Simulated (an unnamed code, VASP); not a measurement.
## MoSe2: VASP beside the unnamed code

One calculation is typed for both programs; each brings its own data sets. How far apart do they land? The structure shown is the end of the unnamed-code relaxation below.

Method: plane waves, with VASP 6.6.1 beside it; PBE with D3(BJ), in the unnamed code.

**1. Starting point**

Symmetry: P6_3/mmc, No. 194, hexagonal system. The conventional cell has a = 3.375 Å, b = 3.375 Å, c = 12.580 Å, α = 90.00°, β = 90.00°, γ = 120.00°. Nearest to Mo lie 6 Se at 2.55 Å. Nearest to Se lie 3 Mo at 2.55 Å. Farther neighbours and most contacts between anions are not listed.

**2. The unnamed code: relaxation, PBE with D3(BJ)**

The unnamed code runs on its PAW soft_1 files.

This run makes the geometry at which the two programs are then compared.

input.yaml reads:

```yaml
crystal:
  lattice:
    - [3.37495877, 0.0, 0.0]
    - [-1.687479385, 2.9228000315, 0.0]
    - [0.0, 0.0, 12.503852154]
  atoms:
    - { symbol: Mo, position: [0.3333333, 0.6666667, 0.25] }
    - { symbol: Mo, position: [0.6666667, 0.3333333, 0.75] }
    - { symbol: Se, position: [0.3333333, 0.6666667, 0.6185384] }
    - { symbol: Se, position: [0.6666667, 0.3333333, 0.1185384] }
    - { symbol: Se, position: [0.3333333, 0.6666667, 0.8814616] }
    - { symbol: Se, position: [0.6666667, 0.3333333, 0.3814616] }
kpoints:
  mp_grid: { grid: [10, 10, 3] }
scf:
  occupations: { method: fermi_dirac, width: 0.02 }
hamiltonian:
  xc: pbe
  pseudopotentials: { kind: paw, paw: { folder: soft_1 } }
  dispersion: d3bj
basis:
  ecutwfc: 600
output:
  forces: true
  stress: true
  write_density: true
  write_potential: true
  elf: true
  volumetric_format: npy
relax:
  f_tol: 0.005
  max_steps: 70
  cell: { stress_tol: 0.02, p_target: 0, fix: [a, b, alpha, beta, gamma] }
```

Started as:

```console
$ dft run input.yaml --threads 4 --pin off --max-ram 10240MiB --backend cpu --events-out ev --progress --plain --runs-dir out
```

Numbers of over 12 decimals in the logs are rounded to 6 here.

Log:

```text
Engine: dft, x86_64-unknown-linux-gnu
Pseudopotentials: kind: paw
Pseudopotential: Mo, paw, valence charge 14, recommended cutoff 420 eV (normal), soft_1/Mo.paw
Pseudopotential: Se, paw, valence charge 16, recommended cutoff 420 eV (normal), soft_1/Se.paw
Functional definition: PBE
  parameter kappa = 0.804
  parameter beta = 0.066725
  exchange = pbe_x(kappa = kappa, mu = beta*pi^2/3)
  correlation = pbe_c(beta = beta)
Crystal: 6 atoms, lattice volume = 123.342 Å³
Basis set: ecut = 600 eV, 4129 PW (Γ), exchange–correlation on 54×54×200 points (8 copies of the dense FFT grid, shifted against one another)
Bands: 56, of which v1, the nominal top of the filled ones, is band 46 counted from 1 (45 counted from 0)
Symmetry: 24 space group operations
Space group: P63/mmc (ITA 194), of the structure as read, at distance tolerance 5.0e-5 Å
k-points: 28 of 300
Non-local potential: Mo, projectors of the file, l = 0: 3, l = 1: 2, l = 2: 2, l = 3: 1
Non-local potential: Se, projectors of the file, l = 0: 2, l = 1: 2, l = 2: 3, l = 3: 1
PAW form: soft (Blöchl's): semilocal exchange-correlation on the pseudo side does not see the compensation charge
PAW one-centre angular grid: Mo, 590 points (default); XC on 64 Gauss nodes
PAW one-centre angular grid: Se, 590 points (default); XC on 64 Gauss nodes
Initial density: superposition of atomic densities (chi_scale 0.1, normalization cell, long waves kept (reshape's long-wave potential 0.07 eV rms))
Initial wavefunctions: pseudopotential atomic-orbital guess
Functional: x = pbe(κ = 0.804, μ = 0.219515), c = pbe(β = 0.066725)
SCF iter   1: F=—  HF=-31796.269210 eV  |F-HF|=—  |Δ(HF+E_count)|=         —  Δρ=4.13e-2  dr2=4.06e0  ethr=3.10e-3  ⟨swp⟩=6.8  Hψ=5616  notcnv=0
preconditioner: auto → Resta (q_TF=auto, 2.598 Å⁻¹)  ε∞=6.6  [insulator: Δε(μ)=0.404 eV  Ē_g=8.512 eV  σ=0.020 eV  W_gap=1.00  n_scr=40 (ndim 8)  ℏωp=20.1 eV  f_vac=0.014  D(μ)=0.00/eV (n_scr^D=0)  ε∞_Penn≈6.6]
SCF iter   2: F=—  HF=-31795.501348 eV  |F-HF|=—  |Δ(HF+E_count)|=   7.68e-1  Δρ=2.44e-2  dr2=1.35e0  ethr=3.10e-3  ⟨swp⟩=2.0  Hψ=2077  notcnv=0  defer=55
SCF iter   3: F=—  HF=-31795.146318 eV  |F-HF|=—  |Δ(HF+E_count)|=   3.55e-1  Δρ=3.82e-3  dr2=2.31e-2  ethr=1.46e-3  ⟨swp⟩=2.2  Hψ=2136  notcnv=0  defer=56
SCF iter   4: F=—  HF=-31795.151275 eV  |F-HF|=—  |Δ(HF+E_count)|=   4.96e-3  Δρ=2.57e-3  dr2=1.56e-2  ethr=2.51e-5  ⟨swp⟩=2.0  Hψ=3177  notcnv=0  defer=56
SCF iter   5: F=—  HF=-31795.148411 eV  |F-HF|=—  |Δ(HF+E_count)|=   2.86e-3  Δρ=9.52e-4  dr2=3.27e-3  ethr=1.70e-5  ⟨swp⟩=3.0  Hψ=2968  notcnv=0  defer=56
SCF iter   6: F=—  HF=-31795.148876 eV  |F-HF|=—  |Δ(HF+E_count)|=   4.65e-4  Δρ=4.06e-4  dr2=2.32e-4  ethr=3.55e-6  ⟨swp⟩=2.0  Hψ=2147  notcnv=0  defer=56
SCF iter   7: F=—  HF=-31795.149107 eV  |F-HF|=—  |Δ(HF+E_count)|=   2.30e-4  Δρ=1.38e-4  dr2=2.86e-5  ethr=2.52e-7  ⟨swp⟩=2.0  Hψ=2747  notcnv=0  defer=56
SCF iter   8: F=—  HF=-31795.149086 eV  |F-HF|=—  |Δ(HF+E_count)|=   2.10e-5  Δρ=5.08e-5  dr2=2.62e-6  ethr=3.11e-8  ⟨swp⟩=2.0  Hψ=2024  notcnv=0  defer=56
SCF iter   9: F=-31795.149093 eV  HF=-31795.149093 eV  |F-HF|=1.93e-7  |Δ(HF+E_count)|=   7.43e-6  Δρ=1.02e-5  dr2=9.45e-8  ethr=1.09e-10  ⟨swp⟩=7.0  Hψ=9649  notcnv=0
SCF 1 converged in 9 iterations: F = -31795.149093 eV  dr2 = 9.45e-8
  greatest PAW one-centre occupation: 1.000 electrons in one spin orbital (limit 2), on the Se atom at site 5 (counted from 0), in its partial waves of l = 2
relax step   1: F+E_penalty+E_count = -31795.14909314 eV  Δ(F+E_penalty+E_count) = +0.000e0 eV  max|allowed force component| = 7.974e-2 eV/Å  Δτ_max = 0.0000 Å  P = -4.146 GPa  Ω = 123.342 Å³  fix = [a, b, alpha, beta, gamma]  reactions: a -6.118, b -6.118 GPa  (9 SCF iters, dr2 threshold 1.00e-7 eV, accepted)
[...]
relax step   4: F+E_penalty+E_count = -31795.15073637 eV  Δ(F+E_penalty+E_count) = -2.130e-6 eV  max|allowed force component| = 1.008e-3 eV/Å  Δτ_max = 0.0002 Å  P = -3.959 GPa  Ω = 124.091 Å³  energy of the carried Pulay correction = -9.481e-6 eV  fix = [a, b, alpha, beta, gamma]  reactions: a -5.944, b -5.944 GPa  (4 SCF iters, dr2 threshold 3.52e-9 eV, accepted)
[...]
relax step   5: F+E_penalty+E_count = -31795.15074643 eV  Δ(F+E_penalty+E_count) = -1.006e-5 eV  max|allowed force component| = 1.012e-3 eV/Å  Δτ_max = 0.0000 Å  P = -3.959 GPa  Ω = 124.091 Å³  fix = [a, b, alpha, beta, gamma]  reactions: a -5.944, b -5.944 GPa  stress off target by 1.23e-2 GPa on what of the cell is left free  SCF on the basis re-selected at this cell (its energy is not comparable with the rows above)  (6 SCF iters)
basis re-selected at this cell: Δ(F+E_penalty+E_count) = -1.006e-5 eV, ΔP = +0.000 GPa vs the last step (what re-selecting the basis moved, of the pressure what is left beyond the Pulay correction that the steps carried, after the strain that the cell walked since its last selection, with what the two solves' SCF thresholds leave and, on support functions, any second-order correction that the steps lacked; it is no measure of the basis error at this ecutwfc). The dense FFT grid was sized anew with the basis: this SCF ran on 27×27×108 points, the steps before it on 27×27×100, so part of this shift can come from that change (see relax.cell in the input reference). [rest of the remark cut]
SCF converged after 6 iterations
Free energy (F): -31795.150746 eV
Harris-Foulkes:  -31795.150746 eV  (|F-HF|=2.18e-11)
Internal energy: -31795.150746 eV  (E = F + TS)
E sigma→0 (E₀):  -31795.150746 eV
Fermi energy:    12.231520 eV
--- Per-component energies (eV) ---
  E_band       = -1694.652625
  E_kinetic    = 1285.142238
  E_local      = -12598.278690  (includes V_loc(G=0)·N_el)
  E_nonlocal   = -1119.049157
  E_hartree    = 6305.475804
  E_xc         = -692.940172
  E_vxc        = -801.167318  (∫ρ·V_xc dr)
  E_paw        = -14944.194190  (= ΣΔE_a)
  E_vpaw       = -1072.251312  (= ΣTr[D̂ρ^β])
  E_aug_tail   = 0.000014  (compensation charges beyond the density's cutoff)
  E_ewald      = -10028.564174
  E_disp       = -2.742421  (pairwise vdW)
  E_smearing   = -0.000000  (= −TS)
  E_closure    = 0.000000  (closes the sum)
  Σ components = -31795.150746   (vs F -31795.150746, Δ=0.00e0)
--- Forces (eV/Å), atoms counted from 1 ---
  atom   1  Mo     0.00000000    -0.00000000    -0.00000000
  atom   2  Mo     0.00000000     0.00000000     0.00000000
  atom   3  Se     0.00000000    -0.00000000    -0.00101244
  atom   4  Se     0.00000000     0.00000000    -0.00101244
  atom   5  Se    -0.00000000    -0.00000000     0.00101244
  atom   6  Se     0.00000000     0.00000000     0.00101244
  max |Σ_I F_I| component: 0.00e0 eV/Å
--- Stress (GPa, compression-positive) ---
       -5.944303      -0.000000       0.000000
       -0.000000      -5.944303      -0.000000
        0.000000      -0.000000       0.012267
  P = ⅓ Tr σ = -3.9588 GPa (-39.588 kbar)
--- Band table (eV; the first three rows and the last of 28) ---
  k-point 0: bands = [... 42 lower, 10.0327, 10.8846, 11.3557, 11.8970, 13.9331, 13.9331, 14.0155, 14.0155, ... 6 higher]
  k-point 1: bands = [... 42 lower, 10.0149, 10.1882, 11.6681, 11.8525, 13.9396, 13.9396, 13.9699, 13.9699, ... 6 higher]
  k-point 2: bands = [... 42 lower, 10.0939, 10.8873, 11.3432, 11.5891, 13.6865, 13.7893, 13.7959, 13.9036, ... 6 higher]
  k-point 27: bands = [... 42 lower, 9.3507, 9.5500, 11.0986, 11.1950, 12.6567, 12.6883, 13.6592, 13.9511, ... 6 higher]
--- Relaxed structure (4 steps of the walk, 3 accepted, 1 SCFs on fresh bases) ---
  F+E_penalty+E_count = -31795.15074643 eV   max|allowed force component| = 1.012e-3 eV/Å   (the final SCF, on the basis selected at the relaxed cell)
  cell:  # Å, volume = 124.0907 Å³
    - [3.374959, 0, 0]
    - [-1.687479, 2.922800, 0]
    - [0, 0, 12.579739]
  atoms:
    - { symbol: Mo, position: [0.333333, 0.666667, 0.25] }
    - { symbol: Mo, position: [0.666667, 0.333333, 0.75] }
    - { symbol: Se, position: [0.333333, 0.666667, 0.619611] }
    - { symbol: Se, position: [0.666667, 0.333333, 0.119611] }
    - { symbol: Se, position: [0.333333, 0.666667, 0.880389] }
    - { symbol: Se, position: [0.666667, 0.333333, 0.380389] }
```

Together with a second run for the bands (not shown), it took 18 s on 4 threads of Intel Xeon Platinum 8488C (Sapphire Rapids), shared host.

**3. VASP: single point, PBE with D3(BJ)**

The same cell, functional, mesh and smearing now go to VASP, with its own data sets.

Lines of VASP's logs that name or quote its potential files are left out.

INCAR reads:

```
SYSTEM = MoSe2
PREC = Accurate
ENCUT = 500
EDIFF = 1E-06
NELM = 120
ISMEAR = -1
SIGMA = 0.02
LREAL = .FALSE.
ALGO = Normal
GGA = PE
IVDW = 12
NBANDS = 32
LASPH = .TRUE.
LORBIT = 11
LWAVE = .FALSE.
LCHARG = .FALSE.
ISIF = 2
GGA_COMPAT = .FALSE.
EFERMI = MIDGAP
KPAR = 2
```

POSCAR reads:

```
MoSe2
1.0
    3.3749587700      0.0000000000      0.0000000000
   -1.6874793850      2.9228000315      0.0000000000
    0.0000000000      0.0000000000     12.5797386031
Mo Se
2 4
Direct
    0.3333333334      0.6666666668      0.2500000000
    0.6666666668      0.3333333334      0.7500000000
    0.3333333334      0.6666666668      0.6196105139
    0.6666666668      0.3333333334      0.1196105139
    0.3333333334      0.6666666668      0.8803894861
    0.6666666668      0.3333333334      0.3803894861
```

KPOINTS reads:

```
Automatic mesh
0
Gamma
10 10 3
0 0 0
```

Potentials, in the order of the species: Mo_sv and Se (PBE family, release 64).

Started as:

```console
$ mpirun -np 2 vasp_std
```

Log:

```text
[banner, memory and clock lines left out]
running    2 mpi-ranks, on    1 nodes
 distrk:  each k-point on    1 cores,    2 groups
 distr:  one band on    1 cores,    1 groups

 POSCAR found type information on POSCAR MoSe
 POSCAR found :  2 types and       6 ions
 LDA part: xc-table for (Slater+PW92), standard interpolation
 POSCAR, INCAR and KPOINTS ok, starting setup
 FFT: planning ... GRIDC
 FFT: planning ... GRID_SOFT
 FFT: planning ... GRID
 WAVECAR not read
 entering main loop
       N       E                     dE             d eps       ncg     rms          rms(c)
DAV:   1     0.425903277922E+03    0.42590E+03   -0.28208E+04  2016   0.146E+03
DAV:   2    -0.181520984581E+02   -0.44406E+03   -0.43250E+03  2200   0.366E+02
DAV:   3    -0.414297307038E+02   -0.23278E+02   -0.23037E+02  2304   0.722E+01
DAV:   4    -0.419104300801E+02   -0.48070E+00   -0.47898E+00  2176   0.995E+00
DAV:   5    -0.419213363705E+02   -0.10906E-01   -0.10901E-01  2304   0.134E+00    0.234E+01
DAV:   6    -0.406703672963E+02    0.12510E+01   -0.17120E+01  1920   0.213E+01    0.757E+00
DAV:   7    -0.401382002851E+02    0.53217E+00   -0.94959E+00  2000   0.148E+01    0.619E+00
DAV:   8    -0.398118208750E+02    0.32638E+00   -0.12395E+00  2232   0.590E+00    0.165E+00
DAV:   9    -0.398150761836E+02   -0.32553E-02   -0.13040E-01  2344   0.176E+00    0.881E-01
DAV:  10    -0.398107398144E+02    0.43364E-02   -0.27489E-02  2272   0.957E-01    0.134E-01
DAV:  11    -0.398109850614E+02   -0.24525E-03   -0.95781E-04  2232   0.172E-01    0.691E-02
DAV:  12    -0.398109593408E+02    0.25721E-04   -0.35554E-04  2328   0.103E-01    0.131E-02
DAV:  13    -0.398109747900E+02   -0.15449E-04   -0.41007E-05  2168   0.343E-02    0.147E-02
DAV:  14    -0.398109754035E+02   -0.61353E-06   -0.75313E-06  2056   0.147E-02
   1 F= -.42552704E+02 E0= -.42552704E+02  d E =-.385627E-09
```

OUTCAR, selected parts (step 3):

```text
ion  position               nearest neighbor table
   1  0.333  0.667  0.250-   4 2.55   6 2.55   4 2.55   6 2.55   4 2.55   6 2.55
   2  0.667  0.333  0.750-   3 2.55   5 2.55   3 2.55   5 2.55   3 2.55   5 2.55
   3  0.333  0.667  0.620-   2 2.55   2 2.55   2 2.55
   4  0.667  0.333  0.120-   1 2.55   1 2.55   1 2.55
   5  0.333  0.667  0.880-   2 2.55   2 2.55   2 2.55
   6  0.667  0.333  0.380-   1 2.55   1 2.55   1 2.55

  LATTYP: Found a hexagonal cell.
 ALAT       =     3.3749587700
 C/A-ratio  =     3.7273754912

 Subroutine GETGRP returns: Found 24 space group operations
 (whereof 12 operations were pure point group operations)

The static configuration has the point symmetry D_3d.
 The point group associated with its full space group is D_6h.

 Found     28 irreducible k-points:

   k-points           NKPTS =     28   k-points in BZ     NKDIM =     28   number of bands    NBANDS=     32

   dimension x,y,z NGX =    28 NGY =   28 NGZ =   96
   dimension x,y,z NGXF=    56 NGYF=   56 NGZF=  192

   ENCUT  =  500.0 eV  36.75 Ry    6.06 a.u.   6.15  6.15 22.94*2*pi/ulx,y,z

   NELECT =      52.0000    total number of electrons

 k-points in reciprocal lattice and weights: Automatic mesh
   0.00000000  0.00000000  0.00000000       0.003
   0.10000000  0.00000000  0.00000000       0.020
   0.20000000  0.00000000  0.00000000       0.020
   0.30000000  0.00000000  0.00000000       0.020
   0.40000000  0.00000000  0.00000000       0.020
   0.50000000  0.00000000  0.00000000       0.010
   0.10000000  0.10000000  0.00000000       0.020
   0.20000000  0.10000000  0.00000000       0.040
   0.30000000  0.10000000  0.00000000       0.040
[...]
0.40000000  0.20000000  0.33333333       0.040
   0.30000000  0.30000000  0.33333333       0.040

 average (electrostatic) potential at core
       1 -75.8457       2 -75.8457       3 -52.3032       4 -52.3032       5 -52.3032
       6 -52.3032

 E-fermi :   6.7201

 k-point     1 :       0.0000    0.0000    0.0000
  band No.  band energies     occupation
    ...
     22       4.5160      2.00000
     23       4.5160      2.00000
     24       5.3711      2.00000
     25       5.8471      2.00000
     26       6.3881      2.00000
     27       8.4214      0.00000
     28       8.4214      0.00000
     29       8.5033      0.00000
     30       8.5034      0.00000
     31       8.6046      0.00000
    ...

 k-point     2 :       0.1000    0.0000    0.0000
  band No.  band energies     occupation
    ...
     22       4.3175      2.00000
     23       4.5791      2.00000
     24       5.3739      2.00000
     25       5.8361      2.00000
     26       6.0793      2.00000
     27       8.1741      0.00000
     28       8.2759      0.00000
     29       8.2858      0.00000
     30       8.3941      0.00000
     31       8.4897      0.00000
    ...

 k-point     3 :       0.2000    0.0000    0.0000
  band No.  band energies     occupation
    ...
     22       4.0036      2.00000
     23       4.4473      2.00000
     24       5.2543      2.00000
     25       5.3674      2.00000
     26       5.3778      2.00000
     27       7.5637      0.00000
     28       7.9244      0.00000
     29       7.9660      0.00000
     30       8.2984      0.00000
     31       8.3306      0.00000
    ...

 Edisp (eV)   -2.74173

  Total      -4.42251    -4.42251     0.25631     0.00000    -0.00000     0.00000
  in kB     -57.10054   -57.10054     3.30927     0.00000    -0.00000     0.00000
  external pressure =      -36.96 kB  Pullay stress =        0.00 kB

  energy-cutoff  :      500.00
  volume of cell :      124.09
      direct lattice vectors                 reciprocal lattice vectors
     3.374958770  0.000000000  0.000000000     0.296299916  0.171068836  0.000000000
    -1.687479385  2.922800032  0.000000000     0.000000000  0.342137673  0.000000000
     0.000000000  0.000000000 12.579738603     0.000000000  0.000000000  0.079492908

 POSITION                                       TOTAL-FORCE (eV/Angst)
 -----------------------------------------------------------------------------------
      0.00000      1.94853      3.14493        -0.000000      0.000000      0.000000
      1.68748      0.97427      9.43480         0.000000     -0.000000      0.000000
      0.00000      1.94853      7.79454         0.000000      0.000000     -0.037245
      1.68748      0.97427      1.50467         0.000000     -0.000000     -0.037245
      0.00000      1.94853     11.07507         0.000000      0.000000      0.037245
      1.68748      0.97427      4.78520         0.000000     -0.000000      0.037245
 -----------------------------------------------------------------------------------
    total drift:                               -0.000000     -0.000001      0.000000

  FREE ENERGIE OF THE ION-ELECTRON SYSTEM (eV)
  ---------------------------------------------------
  free  energy   TOTEN  =       -42.5527042622 eV

  energy  without entropy=      -42.5527042618  energy(sigma->0) =      -42.55270426

 total charge
# of ion       s       p       d       tot
------------------------------------------
    1        2.268   6.172   3.911  12.351
    2        2.268   6.172   3.911  12.351
    3        1.479   2.317   0.061   3.857
    4        1.479   2.317   0.061   3.857
    5        1.479   2.317   0.061   3.857
    6        1.479   2.317   0.061   3.857
--------------------------------------------------
tot         10.453  21.613   8.064  40.130

[... 3 further parts left out ...]
```

This run has no spin polarisation, so a moment on Mo, if there is one, isn't seen.

**4. Differences**

Known differences besides the potentials themselves: the data sets hold 92 valence electrons in the unnamed code (on its PAW soft_1 files) and 52 in VASP; the cutoff is 600 eV in the unnamed code and 500 eV in VASP; the unnamed code's pressure holds a Pulay correction, VASP's none. Total energies have different zeros and are not compared.

Compared:

| quantity | unnamed code | VASP | difference |
| --- | --- | --- | --- |
| pressure (GPa) | -3.96 | -3.70 | -0.26 |
| gap on the k mesh (eV) | 0.707 | 0.703 | +0.005 |

The largest component of a force difference here is 36 meV/Å. A gap on the mesh is an upper bound, since the band edges may lie between its points.

**5. Further runs**

Further runs change the set-up of one program: the unnamed code's method, potentials or start, or VASP's data sets, cutoff or form of LDA. The table gives the unnamed code less VASP for each quantity, since a change that brings one quantity closer may part another.

| run | r.m.s. force difference (meV/Å) | pressure (GPa) | gap on the k mesh (eV) |
| --- | --- | --- | --- |
| as above | 17 | -0.26 | 0.0048 |
| VASP with the data sets Mo and Se_sv_GW and a cutoff of 620 eV | 23 | 1.7 | -0.0066 |

**6. Summary of results**

```
r.m.s. force difference (single point, PBE with D3(BJ)) : 17 meV/Å
```

In words: The r.m.s. force difference is 17 meV/Å (single point, PBE with D3(BJ)), beyond the 12 meV/Å picked in this series as the mark of a large difference. The data sets hold unlike numbers of valence electrons (92 in the unnamed code and 52 in VASP), so part of the differences may come from the potentials. Single point, PBE with D3(BJ), VASP with the data sets Mo and Se_sv_GW and a cutoff of 620 eV: r.m.s. force difference goes from 17 to 23 meV/Å; the difference in pressure goes from -0.26 to 1.7 GPa; the difference in gap on the k mesh goes from 0.0048 to -0.0066 eV. Such differences can come from data sets, numerical settings and the points named under the comparisons, not from the functional's error against experiment.

[Lines on the potential files, build, host, timing and source positions are cut from VASP's logs without a mark.]

[Logs are printed without paths, hosts, clocks, repeated set-up lines and the standing remarks that a program may print on its own settings, such as how far it seeks lower states.]

[Hosts, paths, dates, database ids (printed as entryN), source tags and the programs' standing remarks are cut or masked in the printed files.]

[VASP runs that did not converge can be left out without a line of their own.]
